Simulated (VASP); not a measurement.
# Which magnetic order does MnS (Browneite) take?, part 3 of 3

Aim: compare collinear orders of MnS (Browneite). The start is a cell from a database of measured crystal structures.

VASP 6.6.1, plane waves and PAW; the level of theory is named at each step.

Still holding for the runs below: The magnetic state follows from one typed start and may not be the lowest.

So far. Step 2 (Magnetic order, 2 atoms, start order ferro): The largest moment at the end is 4.57 μB, and the moments of the cell sum to 5.00 μB.

### 3. Magnetic order, 4 atoms, start order antiferro q=(0,0,1/2) (continued)

Level of this step: PBE, DFT+U (Mn d 4 eV), spin-polarised, from moments of both signs; plane waves and PAW (Mn_pv, S) (VASP).

Valence density in the ac plane at fractional y = 0.000, with atoms of Mn within 0.2 Å of it. It is the smooth field of the valence electrons, not physical close to the nuclei.

Ten steps, logarithmic in the rise over the least value, from '_' (0 e/Å³) to '@' (16 e/Å³), each cell a mean:
```
@@@@##==::..________..::**%%
####**==::____________..::++
--====--..______________..::
..::::::....______________..
..::::::::....______________
..::::--::::....____________
..::::------::....__________
..::::--------::............
::::::----------::....::::::
++--::::::----::::::::==****
%%##==::::::::::::::::++%%@@
@@@@**--............::==%%@@
@@@@##==::..________..::**%%
####**==::____________..::++
--====--..______________..::
..::::::....______________..
..::::::::....______________
..::::--::::....____________
..::::------::....__________
..::::--------::............
::::::----------::....::::::
++--::::::----::::::::==****
%%##==::::::::::::::::++%%@@
@@@@**--............::==%%@@
```
Columns run along a (4.0 Å), rows up along c (7.9 Å). Atoms in or near the plane, at fractional coordinates: Mn at (0.00, 0.00), Mn at (0.00, 0.50).

The largest moment at the end is 4.50 μB, and the moments of the cell sum to 0.00 μB.

### 4. Magnetic order, 4 atoms, start order antiferro q=(0,1/2,1/2)

Contents of INCAR:

```
SYSTEM = MnS
PREC = Accurate
ENCUT = 350
EDIFF = 1E-06
NELM = 150
ISMEAR = -1
SIGMA = 0.02
LREAL = .FALSE.
ALGO = Normal
GGA = PE
NBANDS = 27
ISPIN = 2
MAGMOM = 4.5 -4.5 0 0
LDAU = .TRUE.
LDAUTYPE = 2
LDAUL = 2 -1
LDAUU = 4 0
LDAUJ = 0 0
LDAUPRINT = 1
LASPH = .TRUE.
LMAXMIX = 4
LORBIT = 11
LWAVE = .FALSE.
LCHARG = .FALSE.
KPAR = 4
AMIX = 0.2
BMIX = 1E-04
AMIX_MAG = 0.8
BMIX_MAG = 1E-04
```

Contents of POSCAR:

```
MnS
1.0
    0.0000000000      2.8000000000      2.8000000000
    5.6000000000      0.0000000000      5.6000000000
    5.6000000000      2.8000000000      2.8000000000
Mn S
2 2
Direct
    0.0000000000      0.0000000000      0.0000000000
    0.0000000000      0.5000000000      0.0000000000
    0.2500000000      0.0000000000      0.2500000000
    0.2500000000      0.5000000000      0.2500000000
```

Contents of KPOINTS:

```
Automatic mesh
0
Gamma
10 5 10
0 0 0
```

Potentials, in the order of the species: Mn_pv and S (PBE family, release 64).

Launch:

```sh
$ mpirun -np 4 vasp_std
```

What it wrote:

```text
[banner, memory and clock lines left out]
running    4 mpi-ranks, on    1 nodes
[...]
LDA part: xc-table for (Slater+PW92), standard interpolation
 POSCAR, INCAR and KPOINTS ok, starting setup
[...]
entering main loop
       N       E                     dE             d eps       ncg     rms          rms(c)
DAV:   1     0.299440307565E+03    0.29944E+03   -0.17590E+04  7892   0.109E+03
DAV:   2    -0.285088139556E+01   -0.30229E+03   -0.29236E+03  7003   0.339E+02
DAV:   3    -0.251935846393E+02   -0.22343E+02   -0.22139E+02  8081   0.972E+01
DAV:   4    -0.257246563141E+02   -0.53107E+00   -0.53012E+00  8004   0.154E+01
[...]
DAV:  15    -0.260541875907E+02   -0.84703E-05   -0.77737E-05  8472   0.525E-02    0.215E-02
DAV:  16    -0.260541854178E+02    0.21729E-05   -0.90650E-06  9038   0.254E-02    0.835E-03
DAV:  17    -0.260541855957E+02   -0.17792E-06   -0.10577E-06  4182   0.592E-03
   1 F= -.26054186E+02 E0= -.26054186E+02  d E =-.791730E-14  mag=    -0.0000
```

The job ended after 1.8 min (4 MPI ranks of AMD EPYC 7R43, shared host; peak memory 1.1 GiB; 7.1 min of CPU time).

Parts of OUTCAR (step 4):

```text
  Total        1.4939809      1.7106072      1.7106072      0.0000000      0.0000000      0.0000000
  in kB       27.2597289     31.2123725     31.2123725      0.0000000      0.0000000      0.0000000
  external PRESSURE =      29.8948247 kB  Pullay stress =       0.0000000 kB

 POSITION                                       TOTAL-FORCE (eV/Angst)
 -----------------------------------------------------------------------------------
      0.00000      0.00000      0.00000        -0.000000     -0.000000     -0.000000
      2.80000      0.00000      2.80000        -0.000000     -0.000000     -0.000000
      1.40000      1.40000      1.40000         0.000000     -0.000000      0.000000
      4.20000      1.40000      4.20000         0.000000      0.000000      0.000000
 -----------------------------------------------------------------------------------
    total drift:                               -0.000001      0.000044      0.000004

  FREE ENERGIE OF THE ION-ELECTRON SYSTEM (eV)
  ---------------------------------------------------
  free  energy   TOTEN  =       -26.0541855957 eV

  energy  without entropy=      -26.0541855957  energy(sigma->0) =      -26.05418560

 magnetization (x)
# of ion       s       p       d       tot
------------------------------------------
    1        0.033   0.045   4.405   4.483
    2       -0.033  -0.045  -4.405  -4.483
    3        0.000   0.000   0.000   0.000
    4        0.000   0.000   0.000   0.000
--------------------------------------------------
tot         -0.000   0.000   0.000  -0.000

[... 3 further parts left out ...]
[key lines of the parts left out:]
E-fermi :   3.7198
```

The largest moment at the end is 4.48 μB, and the moments of the cell sum to 0.00 μB.

### 5. Summary

This step: collinear magnetic orders, PBE, DFT+U (Mn d 4 eV); plane waves and PAW (VASP 6.6.1).

Derived from the runs above.

Numbers from this step:

* mean moment in the lowest run: 4.483 μB

Orders, by row:

```tsv
order	signs	energy above the lowest (meV/magnetic atom)	total moment (μB)	mean moment on carriers (μB)	gap on the mesh (eV)	signs at the end, of the atoms given a moment
ferro	+	108.6	5	4.572	1.141	+
antiferro q=(0,0,1/2)	+-	24.94	0	4.504	2.274	+-
antiferro q=(0,1/2,1/2)	+-	0	0	4.483	2.744	+-
```

### 6. Outcome

| Item | Value |
| --- | --- |
| lowest order | antiferro q=(0,1/2,1/2) |
| mean moment in the lowest run | 4.48 μB |

In words: The lowest run started as antiferro q=(0,1/2,1/2) and holds 4.48 μB on average over the atoms that were given a moment; the next state, from antiferro q=(0,0,1/2), lies 24.9 meV a magnetic atom higher. It ends with the signs +- and a net moment of 0.00 μB a cell: opposed moments that cancel. The cell was not relaxed for each state; their pressures run from 3.0 to 5.1 GPa, which can move the order. Only these collinear orders were tried, and their comparison leaves spin-orbit coupling out.

[Lines on the potential files, build, host, timing and source positions are cut from VASP's logs without a mark.]

[Logs are printed without paths, hosts, clocks, repeated set-up lines and the standing remarks that a program may print on its own settings, such as how far it seeks lower states.]

[Hosts, paths, dates, database ids (printed as entryN), source tags and the programs' standing remarks are cut or masked in the printed files.]

[Runs that stopped without an error message from VASP are left out.]

[In band tables of VASP the shares of atoms and orbitals are scaled to a sum of 1 inside the atoms' spheres.]
